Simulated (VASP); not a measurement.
# Which native defect does AlFe form most easily?

Which native defect is cheapest in AlFe, and how does that change with the growth condition? The start is a cell from a database of measured crystal structures.

Calculated with VASP 6.6.1; PBEsol, spin-polarised from a ferromagnetic start (one magnetic atom a cell); plane waves and PAW (Fe, Al), in the first sound run; inputs show where later runs differ.

Report form: the programs' logs are mostly left out.

### Step 1. The host crystal

Symmetry: Pm-3m, No. 221, cubic system. Conventional cell: a = 2.910 Å, b = 2.910 Å, c = 2.910 Å, α = 90.00°, β = 90.00°, γ = 90.00°. Nearest to Fe lie 8 Al at 2.52 Å. Nearest to Al lie 8 Fe at 2.52 Å. Farther neighbours are not listed.

Coordinates:

```
Fe Al
1.0
     2.91000    0.00000    0.00000
     0.00000    2.91000    0.00000
     0.00000    0.00000    2.91000
Fe Al
1 1
Direct
  0.50000 0.50000 0.50000
  0.00000 0.00000 0.00000
```

### Step 2. Relaxing the host crystal

The later steps need the crystal at this functional's own lattice; a raised cutoff keeps the stress reliable while the cell changes.

File INCAR:

```
SYSTEM = AlFe
PREC = Accurate
ENCUT = 350
EDIFF = 1E-06
NELM = 120
ISMEAR = 1
SIGMA = 0.15
LREAL = .FALSE.
ALGO = Normal
GGA = PS
NBANDS = 14
ISPIN = 2
MAGMOM = 3 0
LASPH = .TRUE.
LMAXMIX = 4
LORBIT = 11
LWAVE = .FALSE.
LCHARG = .FALSE.
KPAR = 8
IBRION = 2
NSW = 40
ISIF = 3
EDIFFG = -0.02
POTIM = 0.4
```

File POSCAR:

```
AlFe
1.0
    2.9100000000      0.0000000000      0.0000000000
    0.0000000000      2.9100000000      0.0000000000
    0.0000000000      0.0000000000      2.9100000000
Fe Al
1 1
Direct
    0.5000000000      0.5000000000      0.5000000000
    0.0000000000      0.0000000000      0.0000000000
```

File KPOINTS:

```
Automatic mesh
0
Gamma
11 11 11
0 0 0
```

Potentials, in the order of the species: Fe and Al (PBE family, release 64).

The run is started by

```sh
> mpirun -np 8 vasp_std
```

The job ended after 9.8 s (8 MPI ranks of Intel Xeon 6975P-C (Granite Rapids), shared host; peak memory 1.1 GiB).

The cell holds one magnetic atom, so no antiferromagnetic order fits into it. The PAW data sets were made with PBE, which is usual practice but a small mismatch for other functionals. The run keeps the 48 symmetry operations of its start, so it cannot find a distortion of lower symmetry.

Relaxation path:

```
step  energy less that of the first step (eV)  largest force (eV/Å)  pressure (GPa)  volume (Å³)
   1                                   0.0000                0.0000          -11.26        24.64
   2                                  -0.0447                0.0000            7.02        22.25
   3                                  -0.0609                0.0000            0.00        23.02
```

```csv
"conventional cell, symmetrised",before,after,change
a (Å),2.910,2.845,-2.2 %
b (Å),2.910,2.845,-2.2 %
c (Å),2.910,2.845,-2.2 %
volume (Å³/atom),12.32,11.51,-6.6 %
```

The relaxed structure:

```cif
data_structure
_symmetry_space_group_name_H-M 'P 1'
_symmetry_Int_Tables_number 1
_cell_length_a 2.8446
_cell_length_b 2.8446
_cell_length_c 2.8446
_cell_angle_alpha 90.000
_cell_angle_beta 90.000
_cell_angle_gamma 90.000
_cell_volume 23.02
loop_
_atom_site_label
_atom_site_type_symbol
_atom_site_fract_x
_atom_site_fract_y
_atom_site_fract_z
_atom_site_occupancy
Fe1 Fe 0.50000 0.50000 0.50000 1
Al2 Al 0.00000 0.00000 0.00000 1
```

Numbers from this step:

| Property | Result |
| --- | --- |
| electronic cycles | 31 |
| electrons | 11 |
| free energy (TOTEN) | -13.74 eV |
| energy at zero smearing | -13.74 eV |
| Fermi energy | 8.209 eV |
| moment of the cell, from the last line of the log | 0.6975 μB |
| metallic | yes |

Spin moment in the PAW sphere by atom:

```
atom  spin moment in the PAW sphere (μB)
 Fe1                               0.726
 Al2                              -0.022
```

The run ended after 3 ionic steps, 0.061 eV below its first step, once forces and stress met EDIFFG = -0.02.

### Step 3. Relax the host again, on a new basis

The volume changed by more than 5 %, so the plane waves of the start no longer fit; a second relaxation removes that error.

Edit INCAR of step 2 so:

```diff
@@ -20,3 +20,3 @@
 IBRION = 2
-NSW = 40
+NSW = 30
 ISIF = 3
```

File POSCAR:

```
AlFe
1.0
    2.8445801374      0.0000000000      0.0000000000
    0.0000000000      2.8445801374      0.0000000000
    0.0000000000      0.0000000000      2.8445801374
Fe Al
1 1
Direct
    0.5000000000      0.5000000000      0.5000000000
    0.0000000000      0.0000000000      0.0000000000
```

File KPOINTS:

```
Automatic mesh
0
Gamma
12 12 12
0 0 0
```

The run is started by

```sh
> mpirun -np 8 vasp_std
```

Run time: 5 s. Hardware: 8 MPI ranks; peak memory 1 GiB.

Little changed from the start: no atom moved by 0.005 Å and no cell edge by 0.1 %.

This step gave:

- electronic cycles: 15
- free energy (TOTEN): -13.73 eV
- Fermi energy: 8.208 eV
- moment of the cell, from the last line of the log: 0.6743 μB

The start already met the threshold, so nothing moved.

### Step 4. The supercell without the defect

This step: PBEsol, spin-polarised from a ferromagnetic start; plane waves and PAW (Fe, Al) (VASP 6.6.1).

System of this step: AlFe. The cell holds 54 atoms: 27 Fe and 27 Al. Cell: a = 8.534 Å, b = 8.534 Å, c = 8.534 Å, α = 90.0°, β = 90.0°, γ = 90.0°. It derives from AlFe.

The same cell, mesh and cutoff without the defect give the energy to subtract and, in a gapped host, the band edges to count from, so that most errors cancel.

File INCAR:

```
SYSTEM = AlFe
PREC = Normal
ENCUT = 300
EDIFF = 1E-05
NELM = 120
ISMEAR = 1
SIGMA = 0.2
LREAL = Auto
ALGO = Fast
GGA = PS
NBANDS = 239
ISPIN = 2
MAGMOM = 3 3 3 3 3 3 3 3 3 3 3 3 3 3 3 3 3 3 3 3 3 3 3 3 3 3 3 0 0 0 0 0 0 0 0 0 0 0 0 0 0 0 0 0 0 0 0 0 0 0 0 0 0 0
LASPH = .TRUE.
LMAXMIX = 4
LORBIT = 11
LWAVE = .FALSE.
LCHARG = .FALSE.
KPAR = 4
NCORE = 2
```

File POSCAR:

```
AlFe
1.0
    8.5337404122      0.0000000000      0.0000000000
    0.0000000000      8.5337404122      0.0000000000
    0.0000000000      0.0000000000      8.5337404122
Fe Al
27 27
Direct
    0.1666666667      0.1666666667      0.1666666667
    0.1666666667      0.1666666667      0.5000000000
    0.1666666667      0.1666666667      0.8333333333
    0.1666666667      0.5000000000      0.1666666667
    0.1666666667      0.5000000000      0.5000000000
    0.1666666667      0.5000000000      0.8333333333
    0.1666666667      0.8333333333      0.1666666667
    0.1666666667      0.8333333333      0.5000000000
    0.1666666667      0.8333333333      0.8333333333
    0.5000000000      0.1666666667      0.1666666667
    0.5000000000      0.1666666667      0.5000000000
    0.5000000000      0.1666666667      0.8333333333
    0.5000000000      0.5000000000      0.1666666667
    0.5000000000      0.5000000000      0.5000000000
    0.5000000000      0.5000000000      0.8333333333
    0.5000000000      0.8333333333      0.1666666667
    0.5000000000      0.8333333333      0.5000000000
    0.5000000000      0.8333333333      0.8333333333
    0.8333333333      0.1666666667      0.1666666667
    0.8333333333      0.1666666667      0.5000000000
    0.8333333333      0.1666666667      0.8333333333
    0.8333333333      0.5000000000      0.1666666667
    0.8333333333      0.5000000000      0.5000000000
    0.8333333333      0.5000000000      0.8333333333
    0.8333333333      0.8333333333      0.1666666667
    0.8333333333      0.8333333333      0.5000000000
    0.8333333333      0.8333333333      0.8333333333
    0.0000000000      0.0000000000      0.0000000000
    0.0000000000      0.0000000000      0.3333333333
    0.0000000000      0.0000000000      0.6666666667
    0.0000000000      0.3333333333      0.0000000000
    0.0000000000      0.3333333333      0.3333333333
    0.0000000000      0.3333333333      0.6666666667
    0.0000000000      0.6666666667      0.0000000000
    0.0000000000      0.6666666667      0.3333333333
    0.0000000000      0.6666666667      0.6666666667
    0.3333333333      0.0000000000      0.0000000000
    0.3333333333      0.0000000000      0.3333333333
    0.3333333333      0.0000000000      0.6666666667
    0.3333333333      0.3333333333      0.0000000000
    0.3333333333      0.3333333333      0.3333333333
    0.3333333333      0.3333333333      0.6666666667
    0.3333333333      0.6666666667      0.0000000000
    0.3333333333      0.6666666667      0.3333333333
    0.3333333333      0.6666666667      0.6666666667
    0.6666666667      0.0000000000      0.0000000000
    0.6666666667      0.0000000000      0.3333333333
    0.6666666667      0.0000000000      0.6666666667
    0.6666666667      0.3333333333      0.0000000000
    0.6666666667      0.3333333333      0.3333333333
    0.6666666667      0.3333333333      0.6666666667
    0.6666666667      0.6666666667      0.0000000000
    0.6666666667      0.6666666667      0.3333333333
    0.6666666667      0.6666666667      0.6666666667
```

File KPOINTS:

```
Automatic mesh
0
Monkhorst-Pack
3 3 3
0 0 0
```

The run is started by

```sh
> mpirun -np 8 vasp_std
```

Run time: 56 s. Hardware: 8 MPI ranks; peak memory 2.7 GiB.

The magnetic state follows from one typed start and may not be the lowest. The k-mesh is coarse for a metal.

Numbers from this step:

```
electronic cycles                                 : 17
electrons                                         : 297
free energy (TOTEN)                               : -370.8579 eV
energy at zero smearing                           : -370.8908 eV
Fermi energy                                      : 8.185 eV
moment of the cell, from the last line of the log : 16.17 μB
```

Spin moment in the PAW sphere by element, in μB:

| element | atoms | mean | spread (r.m.s.) | least | largest |
| --- | --- | --- | --- | --- | --- |
| Fe | 27 | 0.637 | 0.000 | 0.637 | 0.637 |
| Al | 27 | -0.020 | 0.000 | -0.020 | -0.020 |

The atoms farthest from the mean of their element:

```csv
atom,"x, y, z (Å)",spin moment in the PAW sphere (μB)
Fe1,"1.42, 1.42, 1.42",0.637
Al30,"0.00, 0.00, 5.69",-0.020
Al31,"0.00, 2.84, 0.00",-0.020
Al32,"0.00, 2.84, 2.84",-0.020
Al33,"0.00, 2.84, 5.69",-0.020
Al34,"0.00, 5.69, 0.00",-0.020
Al35,"0.00, 5.69, 2.84",-0.020
Al36,"0.00, 5.69, 5.69",-0.020
```

The host is treated as a metal, as its relaxation found a gap under 0.3 eV or none, and only the neutral defect is run.

### Step 5. Reference Al

This step: PBEsol; plane waves and PAW (Al) (VASP 6.6.1).

System of this step: Al. The structure is cubic, space group Fm-3m (No. 225). Conventional cell: a = 4.050 Å, b = 4.050 Å, c = 4.050 Å, α = 90.00°, β = 90.00°, γ = 90.00°. Al has 12 Al at 2.86 Å nearest.

The reference for Al is its crystal, relaxed at the cutoff of the large cell.

File INCAR:

```
SYSTEM = Al
PREC = Normal
ENCUT = 300
EDIFF = 1E-05
NELM = 120
ISMEAR = 1
SIGMA = 0.1
LREAL = Auto
ALGO = Fast
GGA = PS
NBANDS = 7
LORBIT = 11
LWAVE = .FALSE.
LCHARG = .FALSE.
KPAR = 8
LASPH = .TRUE.
IBRION = 2
NSW = 25
ISIF = 3
EDIFFG = -0.02
POTIM = 0.4
```

File POSCAR:

```
Al
1.0
    0.0000000000      2.0250000000      2.0250000000
    2.0250000000      0.0000000000      2.0250000000
    2.0250000000      2.0250000000      0.0000000000
Al
1
Direct
    0.0000000000      0.0000000000      0.0000000000
```

File KPOINTS:

```
Automatic mesh
0
Gamma
11 11 11
0 0 0
```

The projector-augmented-wave data sets are Al (PBE family, release 64).

The run is started by

```sh
> mpirun -np 8 vasp_std
```

Run time: 1.4 s. Hardware: 8 MPI ranks; peak memory 0.67 GiB; 4.9 s of CPU time.

This run has no spin polarisation. Its electron count is odd, so without a moment it is a metal by construction.

The steps of the relaxation:

| step | energy less that of the first step (eV) | largest force (eV/Å) | pressure (GPa) | volume (Å³) |
| --- | --- | --- | --- | --- |
| 1 | 0.0000 | 0.0000 | -2.23 | 16.61 |
| 2 | -0.0031 | 0.0000 | 0.07 | 16.17 |

| conventional cell, symmetrised | before | after | change |
| --- | --- | --- | --- |
| a (Å) | 4.050 | 4.014 | -0.9 % |
| b (Å) | 4.050 | 4.014 | -0.9 % |
| c (Å) | 4.050 | 4.014 | -0.9 % |
| volume (Å³/atom) | 16.61 | 16.17 | -2.7 % |

Final coordinates:

```
Al
1.0
     0.00000    2.00694    2.00694
     2.00694    0.00000    2.00694
     2.00694    2.00694    0.00000
Al
1
Cartesian
  0.0000 0.0000 0.0000
```

This step gave:

- electronic cycles: 13
- electrons: 3
- free energy (TOTEN): -4.097 eV
- energy at zero smearing: -4.096 eV
- Fermi energy: 8.173 eV

The run ended after 2 ionic steps, 0.003 eV below its first step, once forces and stress met EDIFFG = -0.02.

Energy at zero smearing: -4.09621 eV.

### Step 6. Reference Fe

This step: PBEsol, spin-polarised from a ferromagnetic start (one magnetic atom a cell); plane waves and PAW (Fe) (VASP 6.6.1).

System of this step: Fe. It takes space group Im-3m (No. 229, cubic). Conventional cell: a = 2.870 Å, b = 2.870 Å, c = 2.870 Å, α = 90.00°, β = 90.00°, γ = 90.00°. Nearest to Fe lie 8 Fe at 2.49 Å.

The reference for Fe is its crystal, relaxed at the cutoff of the large cell.

Edit INCAR of step 5 so:

```diff
@@ -1,2 +1,2 @@
-SYSTEM = Al
+SYSTEM = Fe
 PREC = Normal
@@ -10,3 +10,7 @@
 GGA = PS
-NBANDS = 7
+NBANDS = 12
+ISPIN = 2
+MAGMOM = 2.5
+LASPH = .TRUE.
+LMAXMIX = 4
 LORBIT = 11
@@ -15,3 +19,2 @@
 KPAR = 8
-LASPH = .TRUE.
 IBRION = 2
```

File POSCAR:

```
Fe
1.0
   -1.4350000000      1.4350000000      1.4350000000
    1.4350000000     -1.4350000000      1.4350000000
    1.4350000000      1.4350000000     -1.4350000000
Fe
1
Direct
    0.0000000000      0.0000000000      0.0000000000
```

File KPOINTS:

```
Automatic mesh
0
Gamma
13 13 13
0 0 0
```

Potentials, in the order of the species: Fe (PBE family, release 64).

The run is started by

```sh
> mpirun -np 8 vasp_std
```

Wall time 7 s (8 MPI ranks); peak memory 0.75 GiB; 44 s of CPU time.

After so large a change of volume the plane waves of the start cell no longer fit, so the final stress carries a basis-set error.

Step by step:

```
step  energy less that of the first step (eV)  largest force (eV/Å)  pressure (GPa)  volume (Å³)
   1                                   0.0000                0.0000          -16.53        11.82
   2                                  -0.0376                0.0000           13.44        10.23
   3                                  -0.0592                0.0000            0.24        10.78
```

| conventional cell, symmetrised | before | after | change |
| --- | --- | --- | --- |
| a (Å) | 2.870 | 2.783 | -3.0 % |
| b (Å) | 2.870 | 2.783 | -3.0 % |
| c (Å) | 2.870 | 2.783 | -3.0 % |
| volume (Å³/atom) | 11.82 | 10.78 | -8.8 % |

Final coordinates:

```xyz
1
Lattice="-1.3915 1.3915 1.3915 1.3915 -1.3915 1.3915 1.3915 1.3915 -1.3915" Properties=species:S:1:pos:R:3 pbc="T T T"
Fe    0.0000    0.0000    0.0000
```

This step gave:

* electronic cycles: 27
* electrons: 8
* free energy (TOTEN): -8.928 eV
* energy at zero smearing: -8.927 eV
* Fermi energy: 6.296 eV
* moment of the cell, from the last line of the log: 2.068 μB

Spin moment in the PAW sphere by atom:

```
atom  spin moment in the PAW sphere (μB)
 Fe1                                2.05
```

The run ended after 3 ionic steps, 0.059 eV below its first step, once forces and stress met EDIFFG = -0.02.

Energy at zero smearing: -8.92737 eV.

(Continued in part 2 of 3.)

[Lines on the potential files, build, host, timing and source positions are cut from VASP's logs without a mark.]

[Logs are printed without paths, hosts, clocks, repeated set-up lines and the standing remarks that a program may print on its own settings, such as how far it seeks lower states.]

[Hosts, paths, dates, database ids (printed as entryN), source tags and the programs' standing remarks are cut or masked in the printed files.]

[Runs that stopped without an error message from VASP are left out.]

[In band tables of VASP the shares of atoms and orbitals are scaled to a sum of 1 inside the atoms' spheres.]
